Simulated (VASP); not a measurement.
# SrAl2H2 (P-3m1) in VASP: notebook

Runs on SrAl2H2. Level: PBEsol. Tasks: single point, relaxation of shape and atoms at fixed volume.

Everything below comes from runs of VASP 6.6.1. Logs are shortened: lines on timing, memory, paths and dates and some standing lists are left out, and cuts for length are marked.

**1. The crystal as given**

It takes space group P-3m1 (No. 164, trigonal). The conventional cell has a = 4.528 Å, b = 4.528 Å, c = 4.638 Å, α = 90.00°, β = 90.00°, γ = 120.00°. Around Sr (site symmetry -3m) lie 6 H at 2.65 Å. Al (site symmetry 3m) is surrounded by 1 H at 1.73 Å. H (site symmetry 3m) is surrounded by 1 Al at 1.73 Å.

**2. Single point, PBEsol**

INCAR reads:

```
ALGO = Normal ; EDIFF = 1E-7
ENCUT = 520 ; GGA = PS
ISIF = 2 ; ISMEAR = 0
LASPH = T ; LCHARG = F
LREAL = F ; LWAVE = F
NBANDS = 17 ; NELM = 100
PREC = Accurate ; SIGMA = 0.1
```

KPOINTS reads:

```
k-points
0
Gamma
  12 12 8
```

POSCAR reads:

```
SrAl2H2
1.0
    4.5275462241      0.0000000000      0.0000000000
   -2.2637731120      3.9209700469      0.0000000000
    0.0000000000      0.0000000000      4.6378890966
Sr Al H
1 2 2
Direct
    0.0000000000      0.0000000000      0.0000000000
    0.3333333333      0.6666666667      0.4628039396
    0.6666666667      0.3333333333      0.5371960604
    0.3333333333      0.6666666667      0.0900569941
    0.6666666667      0.3333333333      0.9099430059
```

Potentials or basis: VASP PAW PBE potentials, release 64 (Sr_sv, Al, H).

Run with:

```bash
cat potpaw_PBE.64/Sr_sv/POTCAR potpaw_PBE.64/Al/POTCAR potpaw_PBE.64/H/POTCAR > POTCAR
mpirun -np 1 vasp_std > vasp.out
```

OUTCAR:

```text
EDIFF = 1E-7
   ENCUT = 520
   GGA = PS
   ISIF = 2
   ISMEAR = 0
   LASPH = T
   LREAL = F
   NELM = 100
   PREC = Accurate

 ion  position               nearest neighbor table
   1  0.000  0.000  0.000-   4 2.65   5 2.65   4 2.65   5 2.65   5 2.65   4 2.65   2 3.38   3 3.38
                             2 3.38   3 3.38   2 3.38   3 3.38   3 3.61   2 3.61   2 3.61   3 3.61
   2  0.333  0.667  0.463-   4 1.73   3 2.64   3 2.64   3 2.64   1 3.38   1 3.38   1 3.38   1 3.61
                             1 3.61   1 3.61
   3  0.667  0.333  0.537-   5 1.73   2 2.64   2 2.64   2 2.64   1 3.38   1 3.38   1 3.38   1 3.61
                             1 3.61   1 3.61
   4  0.333  0.667  0.090-   2 1.73   1 2.65   1 2.65   1 2.65
   5  0.667  0.333  0.910-   3 1.73   1 2.65   1 2.65   1 2.65

  LATTYP: Found a hexagonal cell.
 ALAT       =     4.5275462241
 C/A-ratio  =     1.0243714513

  Lattice vectors:

 A1 = (   4.5275462241,   0.0000000000,   0.0000000000)
 A2 = (  -2.2637731120,   3.9209700469,   0.0000000000)
 A3 = (   0.0000000000,   0.0000000000,   4.6378890966)

Analysis of symmetry for initial positions (statically):
=====================================================================
 Subroutine PRICEL returns:
 Original cell was already a primitive cell.

 Routine SETGRP: Setting up the symmetry group for a
 hexagonal supercell.

 Subroutine GETGRP returns: Found 12 space group operations
 (whereof 12 operations were pure point group operations)
 out of a pool of 24 trial point group operations.

The static configuration has the point symmetry D_3d.

Analysis of symmetry for dynamics (positions and initial velocities):
=====================================================================
 Subroutine PRICEL returns:
 Original cell was already a primitive cell.

 Routine SETGRP: Setting up the symmetry group for a
 hexagonal supercell.

 Subroutine GETGRP returns: Found 12 space group operations
 (whereof 12 operations were pure point group operations)
 out of a pool of 24 trial point group operations.

The dynamic configuration has the point symmetry D_3d.

 Subroutine INISYM returns: Found 12 space group operations
 (whereof 12 operations are pure point group operations),
 and found     1 'primitive' translations

[... 94 lines left out ...]
   ISPIN  =      1    spin polarized calculation?
   LNONCOLLINEAR =      F non collinear calculations
   LSORBIT =      F    spin-orbit coupling
   LASPH  =      T    aspherical Exc in radial PAW
   ENCUT  =  520.0 eV  38.22 Ry    6.18 a.u.   8.42  8.42  8.62*2*pi/ulx,y,z
   NELM   =    100;   NELMIN=  2; NELMDL= -5     # of ELM steps
   EDIFF  = 0.1E-06   stopping-criterion for ELM
   LREAL  =      F    real-space projection
   EDIFFG = 0.1E-05   stopping-criterion for IOM
   NSW    =      0    number of steps for IOM
   IBRION =     -1    ionic relax: 0-MD 1-quasi-New 2-CG
   NFREE  =      0    steps in history (QN), initial steepest desc. (CG)
   ISIF   =      2    stress and relaxation
   ISYM   =      2    0-nonsym 1-usesym 2-fastsym
   POTIM  = 0.5000    time-step for ionic-motion
   TEBEG  =    0.0;   TEEND  =   0.0 temperature during run
   PSTRESS=    0.0 pullay stress
   NELECT =      18.0000    total number of electrons
   NUPDOWN=      -1.0000    fix difference up-down
   EMIN   =  10.00;   EMAX   =-10.00  energy-range for DOS
   EFERMI =   0.00;   METHOD = LEGACY
   ISMEAR =     0;   SIGMA  =   0.10  broadening in eV -4-tet -1-fermi 0-gaus
   EFERMI_NEDOS =   21; number of points for ismear=-14 and -15
   IALGO  =     38    algorithm
   IMIX   =      4    mixing-type and parameters
     AMIX     =   0.40;   BMIX     =  1.00
     AMIX_MAG =   1.60;   BMIX_MAG =  1.00
  volume/ion in A,a.u.               =      16.47       111.12
  Fermi-wavevector in a.u.,A,eV,Ry     =   0.986219  1.863684 13.233409  0.972628
  Thomas-Fermi vector in A             =   2.117584
   LORBIT       =      0    0 simple, 1 ext, 2 COOP (PROOUT), +10 PAW based schemes
   GGA     = PS    functional components
   LHFCALC =     F    Hartree Fock is set to
   AEXX    =    0.0000 exact exchange contribution
   IVDW    =     0    specifies the selected vdW correction
   LEPSILON=     F    determine dielectric tensor
   LRPA    =     F    only Hartree local field effects (RPA)
 non-spin polarized calculation
 Gauss-broadening in eV      SIGMA  =   0.10
  energy-cutoff  :      520.00
  volume of cell :       82.33
 maximum number of plane-waves:      2255
 NGX is ok and might be reduce to    36
   NGX = 17   NGY = 17   NGZ = 17

 number of electron      17.9999999 magnetization

 Free energy of the ion-electron system (eV)
  ---------------------------------------------------
  ext. energy  EPLUGINS =         0.00000000
  ---------------------------------------------------
  free energy    TOTEN  =       -18.16202819 eV

  energy without entropy =      -18.16056162  energy(sigma->0) =      -18.16129490

 E-fermi :   4.0557     XC(G=0):  -9.2732

 val. band max:        4.0488671896   @ k =   0.0833   0.0000   0.3750
 cond. band min:       4.1210330039   @ k =   0.0833   0.0000   0.5000
 fundamental gap:      0.0721658143
 Fermi energy:         4.0557348546

 k-point     1 :       0.0000    0.0000    0.0000
  band No.  band energies     occupation
      1     -31.4430      2.00000
      2     -13.5035      2.00000
      3     -13.4595      2.00000
      4     -13.4595      2.00000
      5      -4.6856      2.00000
      6       0.0641      2.00000
[... 457 lines left out ...]
      4     -13.4656      2.00000
      5      -4.2959      2.00000
      6      -0.5784      2.00000
[... 9 lines left out ...]
     16       8.6251      0.00000
     17       9.2130      0.00000

 [... further k-points ...]
[... 5 lines left out ...]
  --------------------------------------------------------------------------------------
  -------------------------------------------------------------------------------------
  Total       -0.5437893     -0.5437893     -0.5384416     -0.0000000      0.0000000      0.0000000
  in kB      -10.5819191    -10.5819191    -10.4778557     -0.0000000      0.0000000      0.0000000
  external PRESSURE =     -10.5472313 kB  Pullay stress =       0.0000000 kB

 VOLUME and BASIS-vectors are now :
 -----------------------------------------------------------------------------
  energy-cutoff  :      520.00
  volume of cell :       82.33
      direct lattice vectors                 reciprocal lattice vectors
     4.527546224  0.000000000  0.000000000     0.220870191  0.127519464  0.000000000
    -2.263773112  3.920970047  0.000000000     0.000000000  0.255038929  0.000000000
     0.000000000  0.000000000  4.637889097     0.000000000  0.000000000  0.215615333

 POSITION                                       TOTAL-FORCE (eV/Angst)
 -----------------------------------------------------------------------------------
      0.00000      0.00000      0.00000         0.000000      0.000000      0.000000
     -0.00000      2.61398      2.14643        -0.000000      0.000000     -0.000710
      2.26377      1.30699      2.49146        -0.000000      0.000000      0.000710
     -0.00000      2.61398      0.41767         0.000000     -0.000000     -0.001335
      2.26377      1.30699      4.22021        -0.000000      0.000000      0.001335
 -----------------------------------------------------------------------------------
    total drift:                                0.000000     -0.000000     -0.000000

  FREE ENERGIE OF THE ION-ELECTRON SYSTEM (eV)
  ---------------------------------------------------
  free  energy   TOTEN  =       -18.1620281863 eV

  energy  without entropy=      -18.1605616190  energy(sigma->0) =      -18.16129490
```

OSZICAR:

```text
N       E                     dE             d eps       ncg     rms          rms(c)
DAV:   1     0.471309425853E+02    0.47131E+02   -0.76695E+03  4454   0.918E+02
DAV:   2    -0.155783230272E+02   -0.62709E+02   -0.60458E+02  5693   0.164E+02
DAV:   3    -0.186693751083E+02   -0.30911E+01   -0.30771E+01  7024   0.303E+01
DAV:   4    -0.187480176265E+02   -0.78643E-01   -0.78600E-01  6244   0.418E+00
DAV:   5    -0.187494001736E+02   -0.13825E-02   -0.13825E-02  6782   0.518E-01    0.147E+01
DAV:   6    -0.182946300887E+02    0.45477E+00   -0.26600E-01  5672   0.305E+00    0.850E+00
DAV:   7    -0.181646753967E+02    0.12995E+00   -0.59266E-01  5734   0.427E+00    0.205E+00
DAV:   8    -0.181691348918E+02   -0.44595E-02   -0.66334E-02  5365   0.130E+00    0.235E+00
DAV:   9    -0.181711892624E+02   -0.20544E-02   -0.19945E-03  6526   0.265E-01    0.200E+00
DAV:  10    -0.181837524526E+02   -0.12563E-01   -0.11576E-01  5507   0.210E+00    0.106E+01
DAV:  11    -0.181652104640E+02    0.18542E-01   -0.36404E-02  5091   0.136E+00    0.479E+00
DAV:  12    -0.181621109182E+02    0.30995E-02   -0.16969E-02  7296   0.767E-01    0.956E-01
DAV:  13    -0.181620995506E+02    0.11368E-04   -0.56583E-04  5604   0.150E-01    0.717E-01
DAV:  14    -0.181620232603E+02    0.76290E-04   -0.30197E-04  6195   0.102E-01    0.202E-02
DAV:  15    -0.181620271678E+02   -0.39075E-05   -0.32605E-05  6362   0.296E-02    0.328E-02
DAV:  16    -0.181620275355E+02   -0.36772E-06   -0.81380E-07  6438   0.485E-03    0.441E-02
DAV:  17    -0.181620280987E+02   -0.56321E-06   -0.11117E-06  5465   0.715E-03    0.353E-03
DAV:  18    -0.181620281863E+02   -0.87553E-07   -0.18777E-07  5552   0.213E-03
   1 F= -.18162028E+02 E0= -.18161295E+02  d E =-.146657E-02
```

stdout:

```text
POSCAR found type information on POSCAR SrAlH
 POSCAR found :  3 types and       5 ions
 scaLAPACK will be used
 -----------------------------------------------------------------------------
|                                                                             |
|                                                                             |
|     You enforced a specific xc type in the INCAR file but a different       |
|     I HOPE YOU KNOW WHAT YOU ARE DOING!                                     |
|                                                                             |
 -----------------------------------------------------------------------------

 LDA part: xc-table for (Slater+PW92), standard interpolation
 POSCAR, INCAR and KPOINTS ok, starting setup
 FFT: planning ... GRIDC
 FFT: planning ... GRID_SOFT
 FFT: planning ... GRID
 WAVECAR not read
 entering main loop
```

Run time: 82 s. Hardware: 1 thread of Intel Xeon 6975P-C (Granite Rapids), shared host; peak memory 0.34 GiB.

Results:

| Item | Value |
| --- | --- |
| Free energy | -18.1620 eV |
| Pressure | -1.1 GPa |
| Band gap on the k mesh | none (metal or under the smearing width) |

Caveat: the PAW data sets were made with another functional, which shifts forces and pressure a little.

**3. Single point, PBEsol**

This run uses another cell than the first one, of 16.95 Å³/atom, 1.029 times its volume.

INCAR reads:

```
SYSTEM = SrAl2H2
ALGO = Normal
EDIFF = 1E-7
ENCUT = 520
GGA = PS
ISIF = 2
ISMEAR = 0
LASPH = .True.
LCHARG = .True.
LELF = .True.
LREAL = .False.
LVHAR = .True.
LWAVE = .False.
NBANDS = 17
NELM = 100
PREC = Accurate
SIGMA = 0.1
```

KPOINTS reads:

```
k-points
0
Gamma
  12 12 8
  0 0 0
```

POSCAR reads:

```
SrAl2H2
1.0
    4.5507593592      0.0000000000      0.0000000000
   -2.2753796796      3.9410732116      0.0000000000
    0.0000000000      0.0000000000      4.7244041675
Sr Al H
1 2 2
Direct
    0.0000000000      0.0000000000      0.0000000000
    0.3333333333      0.6666666667      0.4622013109
    0.6666666667      0.3333333333      0.5377986891
    0.3333333333      0.6666666667      0.0960732956
    0.6666666667      0.3333333333      0.9039267044
```

Potentials or basis: VASP PAW PBE potentials, release 64 (Sr_sv, Al, H).

Run with:

```bash
cat potpaw_PBE.64/Sr_sv/POTCAR potpaw_PBE.64/Al/POTCAR potpaw_PBE.64/H/POTCAR > POTCAR
mpirun -np 1 vasp_std > vasp.out
```

Wall time 86 s (1 thread of Intel Xeon 6975P-C (Granite Rapids), shared host); peak memory 0.35 GiB.

It converged, with:

* Free energy: -18.1392 eV
* Pressure: -2.1 GPa
* Band gap on the k mesh: none (metal or under the smearing width)

Levels at points of the mesh, in eV from the Fermi level:
```
           k point  band 5  band 6  band 7  band 8  band 9  band 10  band 11  band 12  band 13  band 14
(0.00, 0.00, 0.00)   -8.65   -4.08   -3.23   -0.53   -0.53     0.36     2.72     2.72     3.79     3.79
(0.50, 0.00, 0.00)   -6.84   -6.26   -2.77   -1.79   -0.99    -0.19     2.03     2.36     2.76     4.24
(0.00, 0.00, 0.50)   -7.30   -6.75   -2.32    0.42    0.42     1.14     1.14     1.53     1.83     1.83
(0.50, 0.00, 0.50)   -6.44   -5.54   -4.05   -3.66   -1.33     1.37     2.65     3.76     4.67     4.75
```

Caveat: the PAW data sets were made with another functional, which shifts forces and pressure a little.

[end of part 1 of 2]
